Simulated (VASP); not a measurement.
# Al2O3 (Corundum) (R-3c) in VASP: single point with PBE

Aim: the single point of Al2O3 (Corundum) with PBE.

Program: VASP 6.6.1. These are calculated values, not measurements. Logs are shortened: lines on timing, memory, paths and dates and some standing lists are left out, and cuts for length are marked.

### 1 The cell of the first run

It takes space group R-3c (No. 167, trigonal). The conventional cell has a = 4.809 Å, b = 4.809 Å, c = 13.123 Å, α = 90.00°, β = 90.00°, γ = 120.00°. Al (site symmetry 3) has 6 O at 1.87 to 1.99 Å as nearest neighbours. O (site symmetry 2) has 4 Al at 1.87 to 1.99 Å as nearest neighbours.

### 2 Single point, PBE (relaxed cell)

Input file INCAR:

```
SYSTEM = Al2O3
  PREC = Accurate
  ENCUT = 520
  EDIFF = 1E-6
  ISMEAR = 0
  SIGMA = 0.01
  LREAL = .FALSE.
  LASPH = .TRUE.
  NELM = 100
  ALGO = Normal
  ISIF = 2
  LWAVE = .FALSE.
  LCHARG = .TRUE.
  GGA = PE
  LELF = .TRUE.
  LVHAR = .TRUE.
  NBANDS = 35
  LUSENCCL = .FALSE.
```

Input file KPOINTS:

```
Automatic mesh
0
G
  4 4 4
  0 0 0
```

Input file POSCAR:

```
Al2O3
1.0
    2.4043564038      1.3881558169      4.3744954554
   -2.4043564038      1.3881558169      4.3744954554
    0.0000000000     -2.7763116339      4.3744954554
Al O
4 6
Direct
    0.3521457860      0.3521457860      0.3521457860
    0.1478542140      0.1478542140      0.1478542140
    0.6478542140      0.6478542140      0.6478542140
    0.8521457860      0.8521457860      0.8521457860
    0.5561701124      0.9438298876      0.2500000000
    0.2500000000      0.5561701124      0.9438298876
    0.9438298876      0.2500000000      0.5561701124
    0.4438298876      0.0561701124      0.7500000000
    0.7500000000      0.4438298876      0.0561701124
    0.0561701124      0.7500000000      0.4438298876
```

Potentials or basis: VASP PAW PBE potentials, release 64 (Al, O).

On the command line:

```sh
cat potpaw_PBE.64/Al/POTCAR potpaw_PBE.64/O/POTCAR > POTCAR
mpirun -np 1 vasp_std > vasp.out
```

OUTCAR:

```text
SYSTEM = Al2O3
   PREC = Accurate
   ENCUT = 520
   EDIFF = 1E-6
   ISMEAR = 0
   LREAL = .FALSE.
   LASPH = .TRUE.
   NELM = 100
   ISIF = 2
   GGA = PE

 ion  position               nearest neighbor table
   1  0.352  0.352  0.352-   9 1.87   8 1.87  10 1.87   7 1.99   6 1.99   5 1.99   2 2.68   3 2.82
                             3 2.82   3 2.82   2 3.25   2 3.25   2 3.25
   2  0.148  0.148  0.148-  10 1.87   8 1.87   9 1.87   6 1.99   7 1.99   5 1.99   1 2.68   4 2.82
                             4 2.82   4 2.82   1 3.25   1 3.25   1 3.25
   3  0.648  0.648  0.648-   6 1.87   5 1.87   7 1.87  10 1.99   9 1.99   8 1.99   4 2.68   1 2.82
                             1 2.82   1 2.82   4 3.25   4 3.25   4 3.25
   4  0.852  0.852  0.852-   7 1.87   5 1.87   6 1.87   9 1.99  10 1.99   8 1.99   3 2.68   2 2.82
                             2 2.82   2 2.82   3 3.25   3 3.25   3 3.25
   5  0.556  0.944  0.250-   3 1.87   4 1.87   1 1.99   2 1.99
   6  0.250  0.556  0.944-   3 1.87   4 1.87   2 1.99   1 1.99
   7  0.944  0.250  0.556-   4 1.87   3 1.87   1 1.99   2 1.99
   8  0.444  0.056  0.750-   1 1.87   2 1.87   3 1.99   4 1.99
   9  0.750  0.444  0.056-   1 1.87   2 1.87   4 1.99   3 1.99
  10  0.056  0.750  0.444-   2 1.87   1 1.87   3 1.99   4 1.99

  LATTYP: Found a trigonal (rhomboedric) cell.
 ALAT       =     5.1811308397
 COS(alpha) =     0.5692963368

  Lattice vectors:

 A1 = (   2.4043564038,   1.3881558169,   4.3744954554)
 A2 = (  -2.4043564038,   1.3881558169,   4.3744954554)
 A3 = (   0.0000000000,  -2.7763116339,   4.3744954554)

Analysis of symmetry for initial positions (statically):
=====================================================================
 Subroutine PRICEL returns:
 Original cell was already a primitive cell.

 Routine SETGRP: Setting up the symmetry group for a
 trigonal (rhombohedral) supercell.

 Subroutine GETGRP returns: Found 12 space group operations
 (whereof  6 operations were pure point group operations)
 out of a pool of 12 trial point group operations.

The static configuration has the point symmetry S_6 .
 The point group associated with its full space group is D_3d.

Analysis of symmetry for dynamics (positions and initial velocities):
=====================================================================
 Subroutine PRICEL returns:
 Original cell was already a primitive cell.

 Routine SETGRP: Setting up the symmetry group for a
 trigonal (rhombohedral) supercell.

 Subroutine GETGRP returns: Found 12 space group operations
 (whereof  6 operations were pure point group operations)
 out of a pool of 12 trial point group operations.

The dynamic configuration has the point symmetry S_6 .
 The point group associated with its full space group is D_3d.

 Subroutine INISYM returns: Found 12 space group operations
 (whereof  6 operations are pure point group operations),
 and found     1 'primitive' translations

----------------------------------------------------------------------------------------

                                     Primitive cell

  volume of cell :      87.6025

  direct lattice vectors                    reciprocal lattice vectors
     2.404356404  1.388155817  4.374495455     0.207955858  0.120063371  0.076199264
    -2.404356404  1.388155817  4.374495455    -0.207955858  0.120063371  0.076199264
     0.000000000 -2.776311634  4.374495455     0.000000000 -0.240126742  0.076199264

  length of vectors
     5.181130840  5.181130840  5.181130840     0.251926934  0.251926934  0.251926934

  position of ions in fractional coordinates (direct lattice)
     0.352145786  0.352145786  0.352145786
     0.147854214  0.147854214  0.147854214
     0.647854214  0.647854214  0.647854214
     0.852145786  0.852145786  0.852145786
     0.556170112  0.943829888  0.250000000
     0.250000000  0.556170112  0.943829888
     0.943829888  0.250000000  0.556170112
     0.443829888  0.056170112  0.750000000
     0.750000000  0.443829888  0.056170112
     0.056170112  0.750000000  0.443829888

  ion indices of the primitive-cell ions
   primitive index   ion index
                 1           1
                 2           2
                 3           3
                 4           4
                 5           5
                 6           6
                 7           7
                 8           8
                 9           9
                10          10

----------------------------------------------------------------------------------------

 KPOINTS: Automatic mesh

Automatic generation of k-mesh.
 Grid dimensions read from file:
 generate k-points for:    4    4    4

 Generating k-lattice:

  Cartesian coordinates                     Fractional coordinates (reciprocal lattice)
     0.051988965  0.030015843  0.019049816     0.250000000  0.000000000  0.000000000
    -0.051988965  0.030015843  0.019049816     0.000000000  0.250000000  0.000000000
     0.000000000 -0.060031685  0.019049816     0.000000000  0.000000000  0.250000000

  Length of vectors
     0.062981733  0.062981733  0.062981733

  Shift w.r.t. Gamma in fractional coordinates (k-lattice)
     0.000000000  0.000000000  0.000000000

 Subroutine IBZKPT returns following result:
 ===========================================

 Found     13 irreducible k-points:

 Following reciprocal coordinates:
            Coordinates               Weight
  0.000000  0.000000  0.000000      1.000000
  0.250000  0.000000  0.000000      6.000000
  0.500000  0.000000  0.000000      3.000000
  0.250000  0.250000  0.000000      6.000000
  0.500000  0.250000  0.000000     12.000000
 -0.250000  0.250000  0.000000      6.000000
  0.500000  0.500000  0.000000      3.000000
  0.250000  0.250000  0.250000      2.000000
  0.500000  0.250000  0.250000      6.000000
 -0.250000  0.250000  0.250000      6.000000
  0.500000  0.500000  0.250000      6.000000
 -0.250000  0.500000  0.250000      6.000000
  0.500000  0.500000  0.500000      1.000000
   k-points           NKPTS =     13   k-points in BZ     NKDIM =     13   number of bands    NBANDS=     35
   number of dos      NEDOS =    301   number of ions     NIONS =     10
   total plane-waves  NPLWV =  64000
   dimension x,y,z NGX =    40 NGY =   40 NGZ =   40
   dimension x,y,z NGXF=    80 NGYF=   80 NGZF=   80
   ions per type =               4   6
   NGX,Y,Z   is equivalent  to a cutoff of  12.83, 12.83, 12.83 a.u.
   NGXF,Y,Z  is equivalent  to a cutoff of  25.67, 25.67, 25.67 a.u.
 SYSTEM =  Al2O3
   PREC   = accura    normal or accurate (medium, high low for compatibility)
   ISTART =      0    job   : 0-new  1-cont  2-samecut
   ICHARG =      2    charge: 1-file 2-atom 10-const
   ISPIN  =      1    spin polarized calculation?
   LNONCOLLINEAR =      F non collinear calculations
   LSORBIT =      F    spin-orbit coupling
   LASPH  =      T    aspherical Exc in radial PAW
   ENCUT  =  520.0 eV  38.22 Ry    6.18 a.u.   9.63  9.63  9.63*2*pi/ulx,y,z
   NELM   =    100;   NELMIN=  2; NELMDL= -5     # of ELM steps
   EDIFF  = 0.1E-05   stopping-criterion for ELM
   LREAL  =      F    real-space projection
   EDIFFG = 0.1E-04   stopping-criterion for IOM
   NSW    =      0    number of steps for IOM
   IBRION =     -1    ionic relax: 0-MD 1-quasi-New 2-CG
   NFREE  =      0    steps in history (QN), initial steepest desc. (CG)
   ISIF   =      2    stress and relaxation
   ISYM   =      2    0-nonsym 1-usesym 2-fastsym
   POTIM  = 0.5000    time-step for ionic-motion
   TEBEG  =    0.0;   TEEND  =   0.0 temperature during run
   PSTRESS=    0.0 pullay stress
   NELECT =      48.0000    total number of electrons
   NUPDOWN=      -1.0000    fix difference up-down
   EMIN   =  10.00;   EMAX   =-10.00  energy-range for DOS
   EFERMI =   0.00;   METHOD = LEGACY
   ISMEAR =     0;   SIGMA  =   0.01  broadening in eV -4-tet -1-fermi 0-gaus
   EFERMI_NEDOS =   21; number of points for ismear=-14 and -15
   IALGO  =     38    algorithm
   IMIX   =      4    mixing-type and parameters
     AMIX     =   0.40;   BMIX     =  1.00
     AMIX_MAG =   1.60;   BMIX_MAG =  1.00
  volume/ion in A,a.u.               =       8.76        59.12
  Fermi-wavevector in a.u.,A,eV,Ry     =   1.339625  2.531524 24.416939  1.794594
  Thomas-Fermi vector in A             =   2.468002
   LORBIT       =      0    0 simple, 1 ext, 2 COOP (PROOUT), +10 PAW based schemes
   GGA     = PE    functional components
   LHFCALC =     F    Hartree Fock is set to
   AEXX    =    0.0000 exact exchange contribution
   IVDW    =     0    specifies the selected vdW correction
   LEPSILON=     F    determine dielectric tensor
   LRPA    =     F    only Hartree local field effects (RPA)
 non-spin polarized calculation
 Gauss-broadening in eV      SIGMA  =   0.01
  energy-cutoff  :      520.00
  volume of cell :       87.60
 maximum number of plane-waves:      2375
 NGX is ok and might be reduce to    40
   NGX = 19   NGY = 19   NGZ = 19

 number of electron      48.0000008 magnetization

 Free energy of the ion-electron system (eV)
  ---------------------------------------------------
  ext. energy  EPLUGINS =         0.00000000
  ---------------------------------------------------
  free energy    TOTEN  =       -74.81195179 eV

  energy without entropy =      -74.81195179  energy(sigma->0) =      -74.81195179

 E-fermi :   5.8486     XC(G=0): -11.5381

 val. band max:        5.7999487846   @ k =   0.0000   0.0000   0.0000
 cond. band min:      11.6469968150   @ k =   0.0000   0.0000   0.0000
 fundamental gap:      5.8470480304
 Fermi energy:         5.8486314071

 k-point     1 :       0.0000    0.0000    0.0000
  band No.  band energies     occupation
      1     -13.2135      2.00000
      2     -10.9928      2.00000
      3     -10.7300      2.00000
      4     -10.7300      2.00000
      5     -10.4234      2.00000
      6     -10.4234      2.00000
[... 27 lines left out ...]
     34      18.9420      0.00000
     35      20.1410      0.00000
[... 425 lines left out ...]
      5     -10.5947      2.00000
      6     -10.5947      2.00000
[... 27 lines left out ...]
     34      18.2797      0.00000
     35      19.9981      0.00000

------------------------ aborting loop because EDIFF is reached ----------------------------------------

  FORCE on cell =-STRESS in cart. coord.  units (eV):
  Direction    XX          YY          ZZ          XY          YZ          ZX
  --------------------------------------------------------------------------------------
  -------------------------------------------------------------------------------------
  Total       -0.0710305     -0.0710305     -0.0893232      0.0000000      0.0000000      0.0000000
  in kB       -1.2990897     -1.2990897     -1.6336480      0.0000000      0.0000000      0.0000000
  external PRESSURE =      -1.4106091 kB  Pullay stress =       0.0000000 kB

 VOLUME and BASIS-vectors are now :
 -----------------------------------------------------------------------------
  energy-cutoff  :      520.00
  volume of cell :       87.60
      direct lattice vectors                 reciprocal lattice vectors
     2.404356404  1.388155817  4.374495455     0.207955858  0.120063371  0.076199264
    -2.404356404  1.388155817  4.374495455    -0.207955858  0.120063371  0.076199264
     0.000000000 -2.776311634  4.374495455     0.000000000 -0.240126742  0.076199264

 POSITION                                       TOTAL-FORCE (eV/Angst)
 -----------------------------------------------------------------------------------
      0.00000     -0.00000      4.62138         0.000000     -0.000000      0.004224
      0.00000     -0.00000      1.94036         0.000000      0.000000     -0.004224
      0.00000     -0.00000      8.50211         0.000000      0.000000     -0.004224
      0.00000     -0.00000     11.18312         0.000000     -0.000000      0.004224
     -0.93207      1.38816      7.65537         0.000080      0.000000     -0.000000
     -0.73614     -1.50128      7.65537        -0.000040      0.000070     -0.000000
      1.66821      0.11312      7.65537        -0.000040     -0.000070     -0.000000
      0.93207     -1.38816      5.46812        -0.000080      0.000000     -0.000000
      0.73614      1.50128      5.46812         0.000040     -0.000070      0.000000
     -1.66821     -0.11312      5.46812         0.000040      0.000070     -0.000000
 -----------------------------------------------------------------------------------
    total drift:                               -0.000000      0.000000     -0.000000

  FREE ENERGIE OF THE ION-ELECTRON SYSTEM (eV)
  ---------------------------------------------------
  free  energy   TOTEN  =       -74.8119517911 eV

  energy  without entropy=      -74.8119517911  energy(sigma->0) =      -74.81195179
```

Wall time 50 s (1 × NVIDIA H100 80GB with 1 thread of AMD EPYC 7R13 (Zen 3), shared host); peak memory 1.2 GiB.

What came out:

```
Free energy            : -74.8120 eV
Pressure               : -0.1 GPa
Largest force          : 0.004 eV/Å
Band gap on the k mesh : 5.85 eV, direct
```

Forces in eV/Å, atoms in the order of the input:
```
Al   0.000  0.000  0.004
Al   0.000  0.000 -0.004
Al   0.000  0.000 -0.004
Al   0.000  0.000  0.004
O    0.000  0.000  0.000
O    0.000  0.000  0.000
O    0.000  0.000  0.000
O    0.000  0.000  0.000
O    0.000  0.000  0.000
O    0.000  0.000  0.000
```

Levels at points of the mesh, in eV from the valence-band top:
| k point | band 20 | band 21 | band 22 | band 23 | band 24 | band 25 | band 26 | band 27 | band 28 | band 29 |
| --- | --- | --- | --- | --- | --- | --- | --- | --- | --- | --- |
| (0.00, 0.00, 0.00) | -0.46 | -0.46 | -0.03 | -0.03 | 0.00 | 5.85 | 8.90 | 10.36 | 11.27 | 11.27 |
| (0.50, 0.00, 0.00) | -1.28 | -0.86 | -0.86 | -0.25 | -0.25 | 9.13 | 9.13 | 9.35 | 9.35 | 11.60 |
| (0.50, 0.50, 0.00) | -1.25 | -0.97 | -0.87 | -0.70 | -0.23 | 9.35 | 9.49 | 9.61 | 10.14 | 10.90 |
| (0.50, 0.50, 0.50) | -1.92 | -0.35 | -0.35 | -0.35 | -0.35 | 8.35 | 8.35 | 10.84 | 10.84 | 12.08 |
